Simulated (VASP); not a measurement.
# BiClO: how numerical settings change the zone-centre modes

Aim: test the modes of BiClO against the numerical settings. The starting structure is a measured crystal structure from the Crystallography Open Database.

Program: VASP 6.6.1. Level of theory: Kohn-Sham DFT with plane waves and PAW; LDA. Results are calculated unless marked as measured.

### 1. Starting point

The structure is tetragonal, space group P4/nmm (No. 129). Conventional cell: a = 3.886 Å, b = 3.886 Å, c = 7.349 Å, α = 90.00°, β = 90.00°, γ = 90.00°. Nearest to Bi lie 4 O at 2.31 Å and 4 Cl at 3.06 Å. Nearest to Cl lie 4 Bi at 3.06 Å. O has 4 Bi at 2.31 Å nearest. Farther neighbours and most contacts between anions are not listed.

### 2. Reference modes

The cell comes from a relaxation at this level, not shown (106.33 Å³).

Contents of INCAR:

```
SYSTEM = BiClO
PREC = Accurate
ENCUT = 520
EDIFF = 1E-08
NELM = 100
ISMEAR = 0
SIGMA = 0.03
LREAL = .FALSE.
ALGO = Normal
GGA = CA
NBANDS = 34
LORBIT = 11
LWAVE = .FALSE.
LCHARG = .FALSE.
KPAR = 8
IBRION = 6
NFREE = 2
POTIM = 0.015
NSW = 1
ISIF = 2
```

Contents of POSCAR:

```
BiClO
1.0
    3.8539538513      0.0000000000      0.0000000000
    0.0000000000      3.8539538513      0.0000000000
    0.0000000000      0.0000000000      7.1589918811
Bi Cl O
2 2 2
Direct
    0.0000000000      0.5000000000      0.6753774454
    0.5000000000      0.0000000000      0.3246225546
    0.5000000000      0.0000000000      0.8556263288
    0.0000000000      0.5000000000      0.1443736712
    0.5000000000      0.5000000000      0.5000000000
    0.0000000000      0.0000000000      0.5000000000
```

Contents of KPOINTS:

```
Automatic mesh
0
Gamma
6 6 4
0 0 0
```

PAW data sets: Bi_d, Cl and O (LDA family, release 64).

Started as:

```console
mpirun -np 8 vasp_std
```

The log of the run:

```text
[banner, memory and clock lines left out]
running    8 mpi-ranks, on    1 nodes
 distrk:  each k-point on    1 cores,    8 groups
 distr:  one band on    1 cores,    1 groups

 POSCAR found type information on POSCAR BiClO
 POSCAR found :  3 types and       6 ions
|                                                                             |
|           W    W    AA    RRRRR   N    N  II  N    N   GGGG   !!!           |
|           W    W   A  A   R    R  NN   N  II  NN   N  G    G  !!!           |
|           W    W  A    A  R    R  N N  N  II  N N  N  G       !!!           |
|           W WW W  AAAAAA  RRRRR   N  N N  II  N  N N  G  GGG   !            |
|           WW  WW  A    A  R   R   N   NN  II  N   NN  G    G                |
|           W    W  A    A  R    R  N    N  II  N    N   GGGG   !!!           |
|                                                                             |
|     For optimal performance we recommend to set                             |
|       NCORE = 2 up to number-of-cores-per-socket                            |
|     NCORE specifies how many cores store one orbital (NPAR=cpu/NCORE).      |
|     This setting can greatly improve the performance of VASP for DFT.       |
|     The default, NCORE=1 might be grossly inefficient on modern             |
|     multi-core architectures or massively parallel machines. Do your        |
|     Unfortunately you need to use the default for GW and RPA                |
|     calculations (for HF NCORE is supported but not extensively tested      |
|     yet).                                                                   |
|                                                                             |

 LDA part: xc-table for (Slater(with rela. corr.)+CA(PZ))
 , standard interpolation
 POSCAR, INCAR and KPOINTS ok, starting setup
 FFT: planning ... GRIDC
 FFT: planning ... GRID_SOFT
 FFT: planning ... GRID
 WAVECAR not read
 entering main loop
       N       E                     dE             d eps       ncg     rms          rms(c)
DAV:   1     0.680800699936E+03    0.68080E+03   -0.28693E+04  2048   0.192E+03
DAV:   2     0.671826076160E+02   -0.61362E+03   -0.59918E+03  2154   0.520E+02
DAV:   3    -0.320360792021E+02   -0.99219E+02   -0.96715E+02  2496   0.206E+02
DAV:   4    -0.371965925100E+02   -0.51605E+01   -0.51140E+01  2340   0.491E+01
DAV:   5    -0.373826664102E+02   -0.18607E+00   -0.18583E+00  2736   0.984E+00    0.124E+01
DAV:   6    -0.332097720834E+02    0.41729E+01   -0.16952E+01  3142   0.448E+01    0.542E+00
DAV:   7    -0.331031746493E+02    0.10660E+00   -0.33800E+00  2202   0.104E+01    0.329E+00
DAV:   8    -0.330753953290E+02    0.27779E-01   -0.67648E-01  2310   0.458E+00    0.145E+00
DAV:   9    -0.330539150423E+02    0.21480E-01   -0.75015E-02  3054   0.225E+00    0.481E-01
DAV:  10    -0.330535959974E+02    0.31904E-03   -0.16911E-02  2430   0.976E-01    0.945E-02
DAV:  11    -0.330536097505E+02   -0.13753E-04   -0.94157E-04  2574   0.218E-01    0.420E-02
DAV:  12    -0.330536208568E+02   -0.11106E-04   -0.11017E-04  2384   0.605E-02    0.168E-02
DAV:  13    -0.330536178552E+02    0.30016E-05   -0.29343E-05  2984   0.399E-02    0.515E-03
DAV:  14    -0.330536178602E+02   -0.50304E-08   -0.29617E-06  2308   0.112E-02    0.160E-03
DAV:  15    -0.330536178799E+02   -0.19678E-07   -0.23686E-07  2556   0.417E-03    0.123E-03
DAV:  16    -0.330536178565E+02    0.23408E-07   -0.64794E-08  2148   0.235E-03    0.407E-04
DAV:  17    -0.330536178572E+02   -0.65120E-09   -0.25586E-08  1508   0.100E-03
   1 F= -.33053618E+02 E0= -.33053618E+02  d E =-.931338E-18
[... from here on, the cycles between the ionic steps are left out ...]
   2 F= -.33053170E+02 E0= -.33053170E+02  d E =-.936837E-18
   3 F= -.33053170E+02 E0= -.33053170E+02  d E =-.934814E-18
   4 F= -.33051950E+02 E0= -.33051950E+02  d E =-.911691E-16
   5 F= -.33051969E+02 E0= -.33051969E+02  d E =-.832387E-20
   6 F= -.33053337E+02 E0= -.33053337E+02  d E =-.940052E-18
   7 F= -.33053337E+02 E0= -.33053337E+02  d E =-.938231E-18
   8 F= -.33053194E+02 E0= -.33053194E+02  d E =-.358357E-16
   9 F= -.33053207E+02 E0= -.33053207E+02  d E =-.184050E-19
  10 F= -.33052662E+02 E0= -.33052662E+02  d E =-.108330E-17
  11 F= -.33052662E+02 E0= -.33052662E+02  d E =-.108328E-17
  12 F= -.33052380E+02 E0= -.33052380E+02  d E =-.453204E-15
 Finite differences progress:
  Degree of freedom:   6/  6
  Displacement:        1/  2
  Total:              11/ 12
 bond charge predicted
       N       E                     dE             d eps       ncg     rms          rms(c)
DAV:   1    -0.330490174945E+02    0.33622E-02   -0.36188E+00  3424   0.875E+00    0.192E-01
DAV:   2    -0.330529310791E+02   -0.39136E-02   -0.53085E-02  3730   0.162E+00    0.115E-01
DAV:   3    -0.330524649616E+02    0.46612E-03   -0.17744E-03  4534   0.597E-01    0.602E-02
DAV:   4    -0.330523737773E+02    0.91184E-04   -0.58304E-04  4306   0.266E-01    0.235E-02
DAV:   5    -0.330523809700E+02   -0.71927E-05   -0.12794E-04  3616   0.758E-02    0.152E-02
DAV:   6    -0.330523801773E+02    0.79277E-06   -0.97172E-06  3972   0.309E-02    0.591E-03
DAV:   7    -0.330523797102E+02    0.46710E-06   -0.17728E-06  4296   0.126E-02    0.246E-03
DAV:   8    -0.330523797051E+02    0.50213E-08   -0.54590E-07  3884   0.541E-03    0.806E-04
DAV:   9    -0.330523797059E+02   -0.76670E-09   -0.76686E-08  3590   0.342E-03
  13 F= -.33052380E+02 E0= -.33052380E+02  d E =-.600762E-20
 Finite differences progress:
  Degree of freedom:   6/  6
  Displacement:        2/  2
  Total:              12/ 12
```

Wall time 4.9 min (8 MPI ranks of Intel Xeon Platinum 8488C (Sapphire Rapids), shared host); peak memory 3.5 GiB.

The logs omit lines about the potential files and the build; timing stands in the text.

OUTCAR, selected parts (step 2):

```text
ion  position               nearest neighbor table
   1  0.000  0.500  0.675-   5 2.30   6 2.30   6 2.30   5 2.30   3 3.02   3 3.02   3 3.02   3 3.02
                             2 3.71   2 3.71   2 3.71   2 3.71
   2  0.500  0.000  0.325-   5 2.30   6 2.30   5 2.30   6 2.30   4 3.02   4 3.02   4 3.02   4 3.02
                             1 3.71   1 3.71   1 3.71   1 3.71
   3  0.500  0.000  0.856-   1 3.02   1 3.02   1 3.02   1 3.02
   4  0.000  0.500  0.144-   2 3.02   2 3.02   2 3.02   2 3.02
   5  0.500  0.500  0.500-   1 2.30   2 2.30   2 2.30   1 2.30
   6  0.000  0.000  0.500-   1 2.30   2 2.30   1 2.30   2 2.30

  LATTYP: Found a simple tetragonal cell.
 ALAT       =     3.8539538513
 C/A-ratio  =     1.8575707332

 Subroutine GETGRP returns: Found 16 space group operations
 (whereof  8 operations were pure point group operations)

The static configuration has the point symmetry D_2d.
 The point group associated with its full space group is D_4h.

 Found     30 irreducible k-points:

   k-points           NKPTS =     30   k-points in BZ     NKDIM =     30   number of bands    NBANDS=     34

   dimension x,y,z NGX =    30 NGY =   30 NGZ =   54
   dimension x,y,z NGXF=    60 NGYF=   60 NGZF=  108

   ENCUT  =  520.0 eV  38.22 Ry    6.18 a.u.   7.17  7.17 13.31*2*pi/ulx,y,z

   NELECT =      56.0000    total number of electrons

 k-points in reciprocal lattice and weights: Automatic mesh
   0.00000000  0.00000000  0.00000000       0.007
   0.16666667  0.00000000  0.00000000       0.028
   0.33333333  0.00000000  0.00000000       0.028
   0.50000000  0.00000000  0.00000000       0.014
   0.16666667  0.16666667  0.00000000       0.028
   0.33333333  0.16666667  0.00000000       0.056
   0.50000000  0.16666667  0.00000000       0.028
   0.33333333  0.33333333  0.00000000       0.028
   0.50000000  0.33333333  0.00000000       0.028
[...]
0.50000000  0.33333333  0.50000000       0.028
   0.50000000  0.50000000  0.50000000       0.007

 average (electrostatic) potential at core
       1-104.6528       2-104.6100       3 -92.6127       4 -92.5748       5 -69.8060
       6 -69.8064

 E-fermi :   5.2877

 k-point     1 :       0.0000    0.0000    0.0000
  band No.  band energies     occupation
    ...
     24       3.5457      2.00000
     25       3.9505      2.00000
     26       3.9580      2.00000
     27       3.9684      2.00000
     28       4.3369      2.00000
     29       8.3357      0.00000
     30       8.9804      0.00000
     31      10.4226      0.00000
     32      10.4744      0.00000
     33      11.9749      0.00000
    ...

 k-point     2 :       0.1667    0.0000    0.0000
  band No.  band energies     occupation
    ...
     24       3.6160      2.00000
     25       3.9283      2.00000
     26       4.3760      2.00000
     27       4.4782      2.00000
     28       4.5546      2.00000
     29       9.0056      0.00000
     30       9.3923      0.00000
     31      10.0574      0.00000
     32      10.2610      0.00000
     33      11.3214      0.00000
    ...

 k-point     3 :       0.3333    0.0000    0.0000
  band No.  band energies     occupation
    ...
     24       3.7283      2.00000
     25       3.9717      2.00000
     26       4.4629      2.00000
     27       4.8933      2.00000
     28       4.9818      2.00000
     29       9.4373      0.00000
     30       9.9983      0.00000
     31      10.2133      0.00000
     32      10.4532      0.00000
     33      10.5430      0.00000
    ...

  Total       -0.0757254      0.0937209      0.0018864      0.0000000      0.0000000      0.0000000
  in kB       -1.1410047      1.4121536      0.0284233      0.0000000      0.0000000      0.0000000
  external PRESSURE =       0.0998574 kB  Pullay stress =       0.0000000 kB

  energy-cutoff  :      520.00
  volume of cell :      106.33
      direct lattice vectors                 reciprocal lattice vectors
     3.853953851  0.000000000  0.000000000     0.259473787  0.000000000  0.000000000
     0.000000000  3.853953851  0.000000000     0.000000000  0.259473787  0.000000000
     0.000000000  0.000000000  7.158991881     0.000000000  0.000000000  0.139684472

 POSITION                                       TOTAL-FORCE (eV/Angst)
 -----------------------------------------------------------------------------------
      0.00000      1.92698      4.83502         0.000000      0.000000     -0.071259
      1.92698      0.00000      2.32397         0.000000      0.000000     -0.070834
      1.92698      0.00000      6.12542         0.000000      0.000000     -0.022454
      0.00000      1.92698      1.03357         0.000000      0.000000     -0.022272
      1.92698      1.92698      3.56450         0.000000      0.000000      0.165056
      0.00000      0.00000      3.57950         0.000000      0.000000      0.021762
 -----------------------------------------------------------------------------------
    total drift:                               -0.000000      0.000000     -0.000458

  FREE ENERGIE OF THE ION-ELECTRON SYSTEM (eV)
  ---------------------------------------------------
  free  energy   TOTEN  =       -33.0523797059 eV

  energy  without entropy=      -33.0523797059  energy(sigma->0) =      -33.05237971

 Eigenvectors and eigenvalues of the dynamical matrix
 ----------------------------------------------------

   1 f  =   14.274574 THz    89.689796 2PiTHz  476.148550 cm-1    59.034870 meV
             X         Y         Z           dx          dy          dz
      0.000000  1.926977  4.835022     0.000000   -0.000000   -0.142378
      1.926977  0.000000  2.323970    -0.000000   -0.000000   -0.142378
      1.926977  0.000000  6.125422     0.000000   -0.000000   -0.113915
      0.000000  1.926977  1.033570    -0.000000   -0.000000   -0.113915
      1.926977  1.926977  3.579496    -0.000000   -0.000000    0.683192
      0.000000  0.000000  3.579496     0.000000    0.000000    0.683192

   2 f  =   13.572755 THz    85.280133 2PiTHz  452.738366 cm-1    56.132378 meV
             X         Y         Z           dx          dy          dz
      0.000000  1.926977  4.835022     0.019517   -0.005947    0.000000
      1.926977  0.000000  2.323970    -0.019517    0.005947   -0.000000
      1.926977  0.000000  6.125422     0.030864   -0.009404    0.000000
      0.000000  1.926977  1.033570    -0.030864    0.009404    0.000000
      1.926977  1.926977  3.579496    -0.675421   -0.205788    0.000000
      0.000000  0.000000  3.579496     0.675421    0.205788   -0.000000

   3 f  =   13.572755 THz    85.280133 2PiTHz  452.738366 cm-1    56.132378 meV
             X         Y         Z           dx          dy          dz
      0.000000  1.926977  4.835022     0.005947    0.019517   -0.000000
      1.926977  0.000000  2.323970    -0.005947   -0.019517    0.000000
      1.926977  0.000000  6.125422     0.009404    0.030864    0.000000
      0.000000  1.926977  1.033570    -0.009404   -0.030864   -0.000000
      1.926977  1.926977  3.579496    -0.205788    0.675421    0.000000
      0.000000  0.000000  3.579496     0.205788   -0.675421   -0.000000

   4 f  =   12.082939 THz    75.919345 2PiTHz  403.043462 cm-1    49.970998 meV
             X         Y         Z           dx          dy          dz
      0.000000  1.926977  4.835022    -0.000000   -0.000000   -0.000000
      1.926977  0.000000  2.323970    -0.000000   -0.000000   -0.000000
      1.926977  0.000000  6.125422    -0.000000   -0.000000   -0.000000
      0.000000  1.926977  1.033570    -0.000000   -0.000000   -0.000000
      1.926977  1.926977  3.579496     0.000000    0.000000    0.707107
      0.000000  0.000000  3.579496    -0.000000    0.000000   -0.707107

   5 f  =    9.127514 THz    57.349864 2PiTHz  304.461107 cm-1    37.748349 meV
             X         Y         Z           dx          dy          dz
      0.000000  1.926977  4.835022    -0.036640   -0.113834   -0.000000
      1.926977  0.000000  2.323970    -0.036640   -0.113834   -0.000000
      1.926977  0.000000  6.125422    -0.050320   -0.156339    0.000000
      0.000000  1.926977  1.033570    -0.050320   -0.156339    0.000000
      1.926977  1.926977  3.579496     0.207514    0.644720    0.000000
      0.000000  0.000000  3.579496     0.207514    0.644720    0.000000

   6 f  =    9.127514 THz    57.349864 2PiTHz  304.461107 cm-1    37.748349 meV
             X         Y         Z           dx          dy          dz
      0.000000  1.926977  4.835022    -0.113834    0.036640    0.000000
      1.926977  0.000000  2.323970    -0.113834    0.036640   -0.000000
      1.926977  0.000000  6.125422    -0.156339    0.050320    0.000000
      0.000000  1.926977  1.033570    -0.156339    0.050320    0.000000
      1.926977  1.926977  3.579496     0.644720   -0.207514   -0.000000
      0.000000  0.000000  3.579496     0.644720   -0.207514    0.000000

   7 f  =    5.942195 THz    37.335914 2PiTHz  198.210297 cm-1    24.574934 meV
             X         Y         Z           dx          dy          dz
      0.000000  1.926977  4.835022    -0.000000    0.000000   -0.325337
      1.926977  0.000000  2.323970    -0.000000    0.000000    0.325337
      1.926977  0.000000  6.125422    -0.000000   -0.000000    0.627818
      0.000000  1.926977  1.033570     0.000000    0.000000   -0.627818
      1.926977  1.926977  3.579496     0.000000   -0.000000    0.000000
      0.000000  0.000000  3.579496     0.000000    0.000000   -0.000000

   8 f  =    4.735390 THz    29.753334 2PiTHz  157.955616 cm-1    19.583992 meV
             X         Y         Z           dx          dy          dz
      0.000000  1.926977  4.835022    -0.033026   -0.010004    0.000000
      1.926977  0.000000  2.323970     0.033026    0.010004   -0.000000
      1.926977  0.000000  6.125422     0.675272    0.204549    0.000000
      0.000000  1.926977  1.033570    -0.675272   -0.204549   -0.000000
      1.926977  1.926977  3.579496     0.029903   -0.009058    0.000000
      0.000000  0.000000  3.579496    -0.029903    0.009058    0.000000

   9 f  =    4.735390 THz    29.753334 2PiTHz  157.955616 cm-1    19.583992 meV
             X         Y         Z           dx          dy          dz
      0.000000  1.926977  4.835022    -0.010004    0.033026   -0.000000
      1.926977  0.000000  2.323970     0.010004   -0.033026    0.000000
      1.926977  0.000000  6.125422     0.204549   -0.675272   -0.000000
      0.000000  1.926977  1.033570    -0.204549    0.675272    0.000000
      1.926977  1.926977  3.579496     0.009058    0.029903   -0.000000
      0.000000  0.000000  3.579496    -0.009058   -0.029903    0.000000

  10 f  =    4.531851 THz    28.474463 2PiTHz  151.166294 cm-1    18.742223 meV
             X         Y         Z           dx          dy          dz
      0.000000  1.926977  4.835022    -0.000000   -0.000000   -0.627818
      1.926977  0.000000  2.323970    -0.000000    0.000000    0.627818
      1.926977  0.000000  6.125422     0.000000    0.000000   -0.325337
      0.000000  1.926977  1.033570    -0.000000   -0.000000    0.325337
      1.926977  1.926977  3.579496     0.000000   -0.000000    0.000000
      0.000000  0.000000  3.579496    -0.000000    0.000000    0.000000

  11 f  =    4.026675 THz    25.300344 2PiTHz  134.315414 cm-1    16.652981 meV
             X         Y         Z           dx          dy          dz
      0.000000  1.926977  4.835022    -0.000000   -0.000000    0.280129
      1.926977  0.000000  2.323970     0.000000   -0.000000    0.280129
      1.926977  0.000000  6.125422    -0.000000   -0.000000   -0.647357
      0.000000  1.926977  1.033570    -0.000000   -0.000000   -0.647357
      1.926977  1.926977  3.579496    -0.000000   -0.000000   -0.049561
      0.000000  0.000000  3.579496     0.000000    0.000000   -0.049561

  12 f  =    3.080713 THz    19.356688 2PiTHz  102.761508 cm-1    12.740797 meV
             X         Y         Z           dx          dy          dz
      0.000000  1.926977  4.835022    -0.183101   -0.222352    0.000000
      1.926977  0.000000  2.323970    -0.183101   -0.222352   -0.000000
      1.926977  0.000000  6.125422     0.405183    0.492042    0.000000
      0.000000  1.926977  1.033570     0.405183    0.492042   -0.000000
      1.926977  1.926977  3.579496     0.065925    0.080057    0.000000
      0.000000  0.000000  3.579496     0.065925    0.080057   -0.000000

  13 f  =    3.080713 THz    19.356688 2PiTHz  102.761508 cm-1    12.740797 meV
             X         Y         Z           dx          dy          dz
      0.000000  1.926977  4.835022     0.222352   -0.183101   -0.000000
      1.926977  0.000000  2.323970     0.222352   -0.183101    0.000000
      1.926977  0.000000  6.125422    -0.492042    0.405183   -0.000000
      0.000000  1.926977  1.033570    -0.492042    0.405183    0.000000
      1.926977  1.926977  3.579496    -0.080057    0.065925   -0.000000
      0.000000  0.000000  3.579496    -0.080057    0.065925   -0.000000
    [... 42 further lines ...]
      0.000000  1.926977  1.033570     0.101497    0.237583   -0.000000
      1.926977  1.926977  3.579496     0.068632    0.160653   -0.000000
      0.000000  0.000000  3.579496     0.068632    0.160653   -0.000000

 ELASTIC MODULI CONTR FROM IONIC RELAXATION (kBar)
 Direction    XX          YY          ZZ          XY          YZ          ZX
 --------------------------------------------------------------------------------
 XX        -306.7126   -105.5129   -354.6409      0.0000     -0.0000      0.0000
 YY        -105.5129   -306.7126   -354.6409      0.0000     -0.0000      0.0000
 ZZ        -354.6409   -354.6409   -613.0071      0.0000     -0.0000      0.0000
 XY           0.0000      0.0000      0.0000      0.0000      0.0000      0.0000
 YZ          -0.0000     -0.0000     -0.0000      0.0000   -336.8967     -0.0000
 ZX           0.0000      0.0000      0.0000      0.0000     -0.0000   -336.8967
 --------------------------------------------------------------------------------

 total charge
# of ion       s       p       d       tot
------------------------------------------
    1        1.651   0.869  10.022  12.542
    2        1.651   0.869  10.022  12.542
    3        1.600   3.499   0.000   5.099
    4        1.600   3.499   0.000   5.099
    5        1.566   3.411   0.000   4.977
    6        1.566   3.411   0.000   4.977
--------------------------------------------------
tot          9.634  15.558  20.044  45.236

[... 3 further parts left out ...]
```

The last energy, forces, stress and levels in OUTCAR belong to the last displaced cell, not to the cell of POSCAR.

Reference: the zone-centre modes are at the top A2u (2) 476.1, Eg (3) 452.7, B1g 403.0, Eu (2) 304.5 cm⁻¹, at the bottom A1g (1) 151.2, A2u (1) 134.3, Eu (1) 102.8, Eg (1) 76.3 cm⁻¹, with 2 more of the listed ones between.

[end of part 1 of 2]

[Lines on the potential files, build, host, timing and source positions are cut from VASP's logs without a mark.]

[Logs are printed without paths, hosts, clocks, repeated set-up lines and the standing remarks that a program may print on its own settings, such as how far it seeks lower states.]

[Hosts, paths, dates, database ids (printed as entryN), source tags and the programs' standing remarks are cut or masked in the printed files.]
